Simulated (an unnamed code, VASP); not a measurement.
## K2Te in two plane-wave programs

Wanted: the spread between two codes on one cell, functional and k mesh. The cell comes out of the VASP series on this material, whose earlier steps may have relaxed, scaled or displaced it; both programs get it as it stands.

Calculated with the unnamed code; plane waves, with VASP 6.6.1 beside it; zone-centre phonons at LDA.

### 1. Starting point

Symmetry: Fm-3m, No. 225, cubic system. Conventional cell: a = 8.152 Å, b = 8.152 Å, c = 8.152 Å, α = 90.00°, β = 90.00°, γ = 90.00°. Nearest to K lie 4 Te at 3.53 Å. Nearest to Te lie 8 K at 3.53 Å. Farther neighbours and most contacts between anions are not listed.

### 2. VASP: zone-centre phonons, LDA

Second derivatives magnify differences that forces hide, and they need a tight electronic threshold.

Lines of VASP's logs that name or quote its potential files are left out.

The input, INCAR:

```
SYSTEM = K2Te
PREC = Accurate
ENCUT = 400
EDIFF = 1E-08
NELM = 100
ISMEAR = 0
SIGMA = 0.02
LREAL = .FALSE.
ALGO = Normal
GGA = CA
NBANDS = 18
LORBIT = 11
LWAVE = .FALSE.
LCHARG = .FALSE.
KPAR = 4
IBRION = 8
LEPSILON = .TRUE.
```

The input, POSCAR:

```
K2Te
1.0
    0.0000000000      4.0760000000      4.0760000000
    4.0760000000      0.0000000000      4.0760000000
    4.0760000000      4.0760000000      0.0000000000
K Te
2 1
Direct
    0.2500000000      0.2500000000      0.2500000000
    0.7500000000      0.7500000000      0.7500000000
    0.0000000000      0.0000000000      0.0000000000
```

The input, KPOINTS:

```
Automatic mesh
0
Gamma
8 8 8
0 0 0
```

The projector-augmented-wave data sets are K_sv and Te (LDA family, release 64).

Started as:

```sh
mpirun -np 4 vasp_std
```

Numbers of over 12 decimals in the logs are rounded to 6 here.

The log of the run:

```text
[banner, memory and clock lines left out]
running    4 mpi-ranks, on    1 nodes
 distrk:  each k-point on    1 cores,    4 groups
 distr:  one band on    1 cores,    1 groups

 POSCAR found type information on POSCAR K Te
 POSCAR found :  2 types and       3 ions
 LDA part: xc-table for (Slater(with rela. corr.)+CA(PZ))
 , standard interpolation
 POSCAR, INCAR and KPOINTS ok, starting setup
 FFT: planning ... GRIDC
 FFT: planning ... GRID_SOFT
 FFT: planning ... GRID
 WAVECAR not read
 entering main loop
       N       E                     dE             d eps       ncg     rms          rms(c)
DAV:   1     0.129273687755E+03    0.12927E+03   -0.90764E+03  1052   0.892E+02
DAV:   2     0.990753260613E+00   -0.12828E+03   -0.12568E+03  1122   0.283E+02
DAV:   3    -0.958711786078E+01   -0.10578E+02   -0.10546E+02  1976   0.615E+01
DAV:   4    -0.987920381474E+01   -0.29209E+00   -0.29194E+00  1462   0.965E+00
DAV:   5    -0.989378805460E+01   -0.14584E-01   -0.14583E-01  1654   0.152E+00    0.481E+00
DAV:   6    -0.931768380559E+01    0.57610E+00   -0.12182E+00  1122   0.314E+00    0.380E+00
DAV:   7    -0.921430668191E+01    0.10338E+00   -0.67671E-01  1302   0.221E+00    0.204E+00
DAV:   8    -0.921895859191E+01   -0.46519E-02   -0.10448E-01  1222   0.143E+00    0.399E-01
DAV:   9    -0.921619930466E+01    0.27593E-02   -0.20267E-02  1634   0.452E-01    0.159E-01
DAV:  10    -0.921705146356E+01   -0.85216E-03   -0.21205E-03  1260   0.176E-01    0.623E-02
DAV:  11    -0.921715942924E+01   -0.10797E-03   -0.77970E-04  1348   0.927E-02    0.371E-02
DAV:  12    -0.921716648904E+01   -0.70598E-05   -0.51520E-05  1564   0.247E-02    0.286E-02
DAV:  13    -0.921717732940E+01   -0.10840E-04   -0.97762E-06  1360   0.154E-02    0.727E-03
DAV:  14    -0.921717731243E+01    0.16968E-07   -0.10818E-06  1438   0.376E-03    0.430E-03
DAV:  15    -0.921717726287E+01    0.49559E-07   -0.28763E-07  1606   0.359E-03    0.114E-03
DAV:  16    -0.921717726064E+01    0.22326E-08   -0.95738E-08  1178   0.124E-03
   1 F= -.92171773E+01 E0= -.92171773E+01  d E =-.365929E-11
 Linear response reoptimize wavefunctions to high precision
DAV:   1    -0.921717726117E+01   -0.53410E-09   -0.86921E-09  1482   0.564E-04
DAV:   2    -0.921717726111E+01    0.64574E-10   -0.14575E-10   698   0.755E-05
 Linear response G [H, r] |phi>, progress :
  Direction:   1
       N       E                     dE             d eps       ncg     rms
RMM:   1    -0.816663295138E+02   -0.81666E+02    0.73338E+02  2065   0.124E+02
RMM:   2    -0.838440914652E+02   -0.21778E+01   -0.19678E+01  2133   0.280E+01
RMM:   3    -0.846262647920E+02   -0.78217E+00   -0.55660E+00  2523   0.910E+00
RMM:   4    -0.847690358303E+02   -0.14277E+00   -0.15456E+00  2591   0.337E+00
RMM:   5    -0.848212797087E+02   -0.52244E-01   -0.52086E-01  2591   0.168E+00
RMM:   6    -0.848294058878E+02   -0.81262E-02   -0.14850E-01  2655   0.897E-01
RMM:   7    -0.848330072609E+02   -0.36014E-02   -0.29158E-02  2669   0.504E-01
RMM:   8    -0.848335054827E+02   -0.49822E-03    0.16878E-02  2671   0.284E-01
RMM:   9    -0.848338504027E+02   -0.34492E-03    0.85837E-03  2688   0.165E-01
RMM:  10    -0.848339214301E+02   -0.71027E-04    0.57200E-03  2675   0.984E-02
RMM:  11    -0.848339635363E+02   -0.42106E-04    0.60120E-03  2618   0.582E-02
RMM:  12    -0.848339723931E+02   -0.88568E-05    0.97721E-04  2527   0.363E-02
RMM:  13    -0.848339756142E+02   -0.32211E-05    0.20080E-03  2464   0.232E-02
RMM:  14    -0.848339782786E+02   -0.26644E-05    0.84495E-05  2410   0.155E-02
RMM:  15    -0.848339767890E+02    0.14896E-05    0.72424E-04  2380   0.111E-02
RMM:  16    -0.848339786204E+02   -0.18314E-05   -0.33988E-04  2332   0.838E-03
RMM:  17    -0.848339775797E+02    0.10407E-05   -0.70893E-05  2302   0.678E-03
RMM:  18    -0.848339816700E+02   -0.40902E-05   -0.29294E-06  2273   0.583E-03
RMM:  19    -0.848339794913E+02    0.21786E-05    0.19122E-04  2262   0.523E-03
RMM:  20    -0.848339802287E+02   -0.73740E-06   -0.45553E-04  2268   0.488E-03
RMM:  21    -0.848339798207E+02    0.40803E-06    0.63557E-06  2258   0.465E-03
RMM:  22    -0.848339790931E+02    0.72756E-06   -0.82139E-04  2219   0.449E-03
RMM:  23    -0.848339781141E+02    0.97902E-06   -0.15110E-04  2185   0.442E-03
RMM:  24    -0.848339790111E+02   -0.89702E-06   -0.12362E-04  2162   0.438E-03
 Linear response G [H, r] |phi>, progress :
  Direction:   2
       N       E                     dE             d eps       ncg     rms
RMM:   1    -0.805367051343E+02   -0.80537E+02    0.74522E+02  2074   0.122E+02
RMM:   2    -0.837992757755E+02   -0.32626E+01   -0.18880E+01  2124   0.273E+01
RMM:   3    -0.846325979426E+02   -0.83332E+00   -0.57238E+00  2514   0.907E+00
RMM:   4    -0.847736777271E+02   -0.14108E+00   -0.17053E+00  2598   0.350E+00
RMM:   5    -0.848259038910E+02   -0.52226E-01   -0.54759E-01  2587   0.172E+00
RMM:   6    -0.848352752793E+02   -0.93714E-02   -0.16647E-01  2646   0.949E-01
[...]
RMM:   2    -0.118395933143E+01   -0.10202E+00   -0.20356E-01  4711   0.139E+00    0.286E+00
RMM:   3    -0.102963890815E+01    0.15432E+00   -0.22975E-01  3860   0.197E+00    0.142E+00
RMM:   4    -0.104707196767E+01   -0.17433E-01   -0.22111E-01  4147   0.183E+00    0.342E-01
RMM:   5    -0.108505393061E+01   -0.37982E-01   -0.51097E-02  4605   0.765E-01    0.690E-02
[...]
RMM:  31    -0.109383726596E+01   -0.26414E-08   -0.22701E-05  2329   0.262E-04    0.308E-05
 change of polarisation eV/A/(eV/A) component  2 :     0.190     1.938    -0.064
 dielectric tensor                  component  2 :     0.254     3.590    -0.085
 Linear response to external field, progress :
  Direction:   3
       N       E                     dE             d eps       ncg     rms          rms(c)
RMM:   1    -0.108196006482E+01   -0.10820E+01   -0.26076E+00  4737   0.475E+00
RMM:   2    -0.118396234528E+01   -0.10200E+00   -0.20358E-01  4717   0.139E+00    0.286E+00
RMM:   3    -0.102961289325E+01    0.15435E+00   -0.22976E-01  3859   0.197E+00    0.142E+00
RMM:   4    -0.104703179570E+01   -0.17419E-01   -0.22101E-01  4146   0.183E+00    0.342E-01
RMM:   5    -0.108504731936E+01   -0.38016E-01   -0.50964E-02  4608   0.765E-01    0.689E-02
RMM:   6    -0.109095232196E+01   -0.59050E-02   -0.19580E-02  4978   0.358E-01    0.645E-02
RMM:   7    -0.109290283759E+01   -0.19505E-02   -0.86211E-03  4915   0.171E-01    0.547E-02
RMM:   8    -0.109309483728E+01   -0.19200E-03   -0.58116E-03  4905   0.101E-01    0.819E-03
RMM:   9    -0.109393471933E+01   -0.83988E-03   -0.32390E-03  5234   0.585E-02    0.667E-03
RMM:  10    -0.109395294507E+01   -0.18226E-04   -0.18625E-03  5358   0.325E-02    0.257E-03
RMM:  11    -0.109391215803E+01    0.40787E-04   -0.10531E-03  5172   0.197E-02    0.227E-03
RMM:  12    -0.109388013487E+01    0.32023E-04   -0.63072E-04  5445   0.121E-02    0.249E-03
RMM:  13    -0.109384399791E+01    0.36137E-04   -0.41894E-04  4862   0.791E-03    0.850E-04
RMM:  14    -0.109384580129E+01   -0.18034E-05   -0.24340E-04  5372   0.486E-03    0.712E-04
[...]
RMM:  23    -0.109383482943E+01    0.43323E-06   -0.11690E-05  3254   0.320E-04    0.501E-05
RMM:  24    -0.109383486316E+01   -0.33731E-07   -0.80550E-06  2954   0.292E-04    0.836E-05
RMM:  25    -0.109383457038E+01    0.29278E-06   -0.76682E-06  2672   0.273E-04    0.649E-05
RMM:  26    -0.109383434714E+01    0.22324E-06   -0.65863E-06  2642   0.264E-04    0.441E-05
RMM:  27    -0.109383410515E+01    0.24198E-06   -0.61916E-06  2635   0.259E-04    0.196E-05
RMM:  28    -0.109383405441E+01    0.50747E-07   -0.55599E-06  2489   0.254E-04    0.172E-05
RMM:  29    -0.109383399810E+01    0.56304E-07   -0.53813E-06  2472   0.252E-04    0.125E-05
RMM:  30    -0.109383391697E+01    0.81136E-07   -0.57403E-06  2403   0.250E-04    0.852E-06
 change of polarisation eV/A/(eV/A) component  3 :     0.014     0.093     1.938
 dielectric tensor                  component  3 :     0.018     0.125     3.590
 Linear response DOF=           2
 Linear response progress:
  Degree of freedom:   1/  2
       N       E                     dE             d eps       ncg     rms          rms(c)
RMM:   1    -0.319180825522E+00   -0.31918E+00    0.24725E-01  4865   0.439E+00
RMM:   2    -0.313323317189E+00    0.58575E-02   -0.41531E-02  6309   0.117E+00    0.581E-02
RMM:   3    -0.315079869489E+00   -0.17566E-02   -0.45169E-03  7329   0.321E-01    0.422E-02
RMM:   4    -0.315163942670E+00   -0.84073E-04   -0.22708E-04  8220   0.648E-02    0.264E-02
RMM:   5    -0.315200347103E+00   -0.36404E-04   -0.31039E-05  8100   0.259E-02    0.195E-03
RMM:   6    -0.315200443472E+00   -0.96369E-07   -0.82409E-06  8943   0.111E-02    0.197E-03
RMM:   7    -0.315198299094E+00    0.21444E-05   -0.19358E-06  8678   0.421E-03    0.967E-04
RMM:   8    -0.315194491961E+00    0.38071E-05   -0.11194E-06  8550   0.211E-03    0.172E-04
RMM:   9    -0.315195120905E+00   -0.62894E-06    0.76494E-07  8832   0.118E-03    0.210E-04
RMM:  10    -0.315194385711E+00    0.73519E-06   -0.35689E-07  8849   0.722E-04    0.555E-05
RMM:  11    -0.315194271412E+00    0.11430E-06    0.77905E-07  8952   0.465E-04    0.247E-05
RMM:  12    -0.315194285796E+00   -0.14384E-07   -0.20243E-07  8799   0.332E-04    0.192E-05
RMM:  13    -0.315194264251E+00    0.21545E-07    0.37758E-07  9036   0.249E-04    0.238E-05
RMM:  14    -0.315194282312E+00   -0.18061E-07   -0.11395E-07  8550   0.199E-04    0.343E-05
RMM:  15    -0.315194199674E+00    0.82638E-07    0.12720E-07  7389   0.173E-04    0.224E-05
RMM:  16    -0.315194151921E+00    0.47753E-07   -0.49744E-08  7813   0.150E-04    0.227E-05
RMM:  17    -0.315194126851E+00    0.25070E-07    0.24705E-08  8023   0.135E-04    0.188E-05
RMM:  18    -0.315194086667E+00    0.40184E-07   -0.40316E-08  7887   0.127E-04    0.160E-05
RMM:  19    -0.315194091004E+00   -0.43368E-08   -0.16077E-08  7641   0.120E-04    0.139E-05
 first order change of Fermi-energy   0.33518E-01
 force on displaced ion       1 direction 1 :  -1.205   0.000   0.000
 Born effective charge ion    1 direction 1 :   0.961   0.000   0.000
 Linear response progress:
  Degree of freedom:   2/  2
       N       E                     dE             d eps       ncg     rms          rms(c)
RMM:   1    -0.557675135656E-01   -0.55768E-01    0.54842E-02  4520   0.629E-01
RMM:   2    -0.549314808399E-01    0.83603E-03   -0.38168E-03  4245   0.205E-01    0.894E-02
RMM:   3    -0.550932023058E-01   -0.16172E-03   -0.43321E-04  4154   0.782E-02    0.541E-02
RMM:   4    -0.553061308286E-01   -0.21293E-03   -0.11132E-04  4035   0.392E-02    0.167E-02
RMM:   5    -0.554055769171E-01   -0.99446E-04   -0.27350E-05  4340   0.188E-02    0.452E-03
RMM:   6    -0.553996388325E-01    0.59381E-05   -0.56044E-06  4381   0.739E-03    0.216E-03
RMM:   7    -0.554017100383E-01   -0.20712E-05   -0.15488E-06  4750   0.326E-03    0.602E-04
RMM:   8    -0.553997013868E-01    0.20087E-05    0.72481E-07  5050   0.144E-03    0.211E-04
RMM:   9    -0.553994131047E-01    0.28828E-06    0.67049E-07  5148   0.721E-04    0.333E-04
RMM:  10    -0.553993241224E-01    0.88982E-07    0.44509E-06  5181   0.373E-04    0.121E-04
RMM:  11    -0.553993047662E-01    0.19356E-07   -0.75119E-07  5440   0.212E-04    0.130E-04
RMM:  12    -0.553992045475E-01    0.10022E-06    0.10131E-06  4966   0.141E-04    0.129E-05
RMM:  13    -0.553992136640E-01   -0.91165E-08   -0.64036E-07  5130   0.102E-04    0.525E-06
RMM:  14    -0.553992100547E-01    0.36094E-08    0.40571E-07  5380   0.773E-05    0.592E-06
RMM:  15    -0.553992089562E-01    0.10985E-08   -0.40630E-08  5101   0.642E-05    0.545E-06
 first order change of Fermi-energy   0.62536E-01
 force on displaced ion       3 direction 1 :  -1.684   0.000   0.000
 Born effective charge ion    3 direction 1 :  -1.921   0.000   0.000
 Born effective charges drift removed
 Linear response finished
```

Hardware: 4 MPI ranks of Intel Xeon 6975P-C (Granite Rapids), shared host.

[end of part 1 of 2]

[Lines on the potential files, build, host, timing and source positions are cut from VASP's logs without a mark.]

[Logs are printed without paths, hosts, clocks, repeated set-up lines and the standing remarks that a program may print on its own settings, such as how far it seeks lower states.]

[Hosts, paths, dates, database ids (printed as entryN), source tags and the programs' standing remarks are cut or masked in the printed files.]
